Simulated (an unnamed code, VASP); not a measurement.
# Cross-check of TePt between VASP and the unnamed code, part 2 of 2

One calculation is typed for both programs; each brings its own data sets and cutoff. How far apart do they land?

VASP 6.6.1 and the unnamed code.

So far: The starting structure; the unnamed code: relaxation of cell and atoms, PBEsol; VASP: relaxation of cell and atoms, PBEsol.

The database entry behind the starting cell differs from later determinations by our own check (c about 0.8 % long), so it need not match the best structure at ambient conditions.

## Step 3: VASP: relaxation of cell and atoms, PBEsol (continued)

Level of this step: PBEsol; plane waves and PAW (Te, Pt) (VASP).

Numbers of over 12 decimals in the logs are rounded to 6 here.

Parts of OUTCAR (step 3):

```text
ion  position               nearest neighbor table
   1  0.098  0.098  0.098-   3 2.60   3 2.60   3 2.60   4 3.53   4 3.53   4 3.53   2 3.57   2 3.57
                             2 3.57
   2  0.902  0.902  0.902-   4 2.60   4 2.60   4 2.60   3 3.53   3 3.53   3 3.53   1 3.57   1 3.57
                             1 3.57
   3  0.370  0.370  0.370-   1 2.60   1 2.60   1 2.60   4 2.72   4 2.72   4 2.72   2 3.53   2 3.53
                             2 3.53
   4  0.630  0.630  0.630-   2 2.60   2 2.60   2 2.60   3 2.72   3 2.72   3 2.72   1 3.53   1 3.53
                             1 3.53

  LATTYP: Found a trigonal (rhomboedric) cell.
 ALAT       =     7.0420680911
 COS(alpha) =     0.8416501308

 Subroutine GETGRP returns: Found 12 space group operations
 (whereof 12 operations were pure point group operations)

The static configuration has the point symmetry D_3d.

 Found     65 irreducible k-points:

   k-points           NKPTS =     65   k-points in BZ     NKDIM =     65   number of bands    NBANDS=     22

   dimension x,y,z NGX =    54 NGY =   54 NGZ =   54
   dimension x,y,z NGXF=   108 NGYF=  108 NGZF=  108

   ENCUT  =  520.0 eV  38.22 Ry    6.18 a.u.  13.09 13.09 13.09*2*pi/ulx,y,z

   NELECT =      32.0000    total number of electrons

 k-points in reciprocal lattice and weights: Automatic mesh
   0.00000000  0.00000000  0.00000000       0.002
   0.12500000  0.00000000 -0.00000000       0.012
   0.25000000  0.00000000 -0.00000000       0.012
   0.37500000  0.00000000  0.00000000       0.012
   0.50000000  0.00000000 -0.00000000       0.006
   0.12500000  0.12500000 -0.00000000       0.012
   0.25000000  0.12500000  0.00000000       0.023
   0.37500000  0.12500000 -0.00000000       0.023
   0.50000000  0.12500000 -0.00000000       0.023
[...]
-0.37500000  0.50000000  0.37500000       0.012
   0.50000000  0.50000000  0.50000000       0.002

 average (electrostatic) potential at core
       1 -86.3474       2 -86.3474       3 -65.3924       4 -65.3924

 E-fermi :   8.4424

 k-point     1 :       0.0000    0.0000    0.0000
  band No.  band energies     occupation
    ...
      9       5.3883      2.00000
     10       5.3883      2.00000
     11       6.5236      2.00000
     12       6.5236      2.00000
     13       6.7266      2.00000
     14       9.0449      0.00001
     15       9.0449      0.00001
     16       9.3566      0.00000
     17       9.6811      0.00000
     18      11.3099      0.00000
    ...

 k-point     2 :       0.1250    0.0000   -0.0000
  band No.  band energies     occupation
    ...
     10       5.1545      2.00000
     11       6.4883      2.00000
     12       6.5315      2.00000
     13       6.7865      2.00000
     14       7.8164      1.99999
     15       8.9708      0.00005
     16       9.5722      0.00000
     17      10.1753      0.00000
     18      10.7117      0.00000
     19      10.8808      0.00000
    ...

 k-point     3 :       0.2500    0.0000   -0.0000
  band No.  band energies     occupation
    ...
     11       6.1906      2.00000
     12       6.3504      2.00000
     13       6.6049      2.00000
     14       6.7966      2.00000
     15       7.8918      1.99997
     16       8.7370      0.00551
     17       9.7243      0.00000
     18      10.0944      0.00000
     19      11.7332      0.00000
     20      12.8203      0.00000
    ...

  Total       -0.0025802     -0.0025802     -0.0038245      0.0000000      0.0000000      0.0000000
  in kB       -0.0461424     -0.0461424     -0.0683949      0.0000000      0.0000000      0.0000000
  external PRESSURE =      -0.0535599 kB  Pullay stress =       0.0000000 kB

  energy-cutoff  :      520.00
  volume of cell :       89.59
      direct lattice vectors                 reciprocal lattice vectors
     1.981147111  1.143815818  6.589325725     0.252379037  0.145711105  0.050586865
    -1.981147111  1.143815818  6.589325725    -0.252379037  0.145711105  0.050586865
    -0.000000000 -2.287631635  6.589325725     0.000000000 -0.291422210  0.050586865

 POSITION                                       TOTAL-FORCE (eV/Angst)
 -----------------------------------------------------------------------------------
     -0.00000      0.00000      1.95428         0.000000     -0.000000     -0.002642
     -0.00000      0.00000     17.81370        -0.000000      0.000000      0.002642
     -0.00000      0.00000      7.31250        -0.000000      0.000000      0.009998
     -0.00000      0.00000     12.45548         0.000000      0.000000     -0.009998
 -----------------------------------------------------------------------------------
    total drift:                                0.000000     -0.000000      0.000000

  FREE ENERGIE OF THE ION-ELECTRON SYSTEM (eV)
  ---------------------------------------------------
  free  energy   TOTEN  =       -22.3561678080 eV

  energy  without entropy=      -22.3393631489  energy(sigma->0) =      -22.34776548

 reached required accuracy - stopping structural energy minimisation

 total charge
# of ion       s       p       d       tot
------------------------------------------
    1        1.392   1.843   0.091   3.326
    2        1.392   1.843   0.091   3.326
    3        0.684   0.594   8.140   9.418
    4        0.684   0.594   8.140   9.418
--------------------------------------------------
tot          4.152   4.875  16.461  25.488

[... 3 further parts left out ...]
```

CONTCAR:

```
TePt
   1.00000000000000
     1.9811471105940268    1.1438158176064668    6.5893257253312925
    -1.9811471105940268    1.1438158176064668    6.5893257253312925
    -0.0000000000000000   -2.2876316352129336    6.5893257253312925
  Te              Pt
     2     2
Direct
     0.0988608057288516    0.0988608057288516    0.0988608057288516
     0.9011391942711486    0.9011391942711486    0.9011391942711486
     0.3699163340296408    0.3699163340296408    0.3699163340296408
     0.6300836659703596    0.6300836659703596    0.6300836659703596
```

## Step 4: Comparison

Known differences besides the PAW data sets themselves: both relaxations stop at a tolerance, which leaves soft axes loose, and VASP keeps its plane-wave basis; the data sets hold 68 valence electrons in the unnamed code (default PAW (the set named soft_2) files) and 32 in VASP; the cutoff is 420 eV in the unnamed code and 520 eV in VASP; the unnamed code makes its cores anew for this functional, VASP keeps those of its PBE data sets; VASP leaves aspherical gradient terms in its spheres out (LASPH is not set), the unnamed code keeps them; the unnamed code adds a Pulay correction to the stress that steers its cell, VASP none. Total energies have different zeros and are not compared.

The two programs side by side:

| quantity | unnamed code | VASP | difference |
| --- | --- | --- | --- |
| volume (Å³) | 89.73 | 89.59 | +0.16 % |
| edge a after relaxation, in the typed setting (Å) | 6.980 | 6.975 | +0.07 % |

The walks stopped with 0.00 GPa left in the unnamed code and -0.01 GPa in VASP; each walk ends within a tolerance, so the volume difference is uncertain by about these residues over the bulk modulus, most in soft cells.

## Step 5: What came out

| Item | Value |
| --- | --- |
| difference in volume (relaxation of cell and atoms, PBEsol) | 0.16 % |

**Reading.** The difference in volume is 0.16 % (relaxation of cell and atoms, PBEsol), within the 1.2 % picked in this series as the mark of a large difference, as far as the stopping tolerances let one tell. How closely two codes agree says nothing of how well the functional describes the real material.

Wall times of the underlying runs (cell relaxation, PBEsol, TePt, 4 atoms, k-mesh 8×8×8), on shared hosts:

| program | cutoff | hardware | wall time |
| --- | --- | --- | --- |
| VASP | 520 eV | 2 MPI ranks of Intel Xeon 6975P-C (Granite Rapids) | not given |
| unnamed code | 420 eV | 4 threads of Arm Neoverse V2 | 18 s |

[Lines on the potential files, build, host, timing and source positions are cut from VASP's logs without a mark.]

[Logs are printed without paths, hosts, clocks, repeated set-up lines and the standing remarks that a program may print on its own settings, such as how far it seeks lower states.]

[Hosts, paths, dates, database ids (printed as entryN), source tags and the programs' standing remarks are cut or masked in the printed files.]
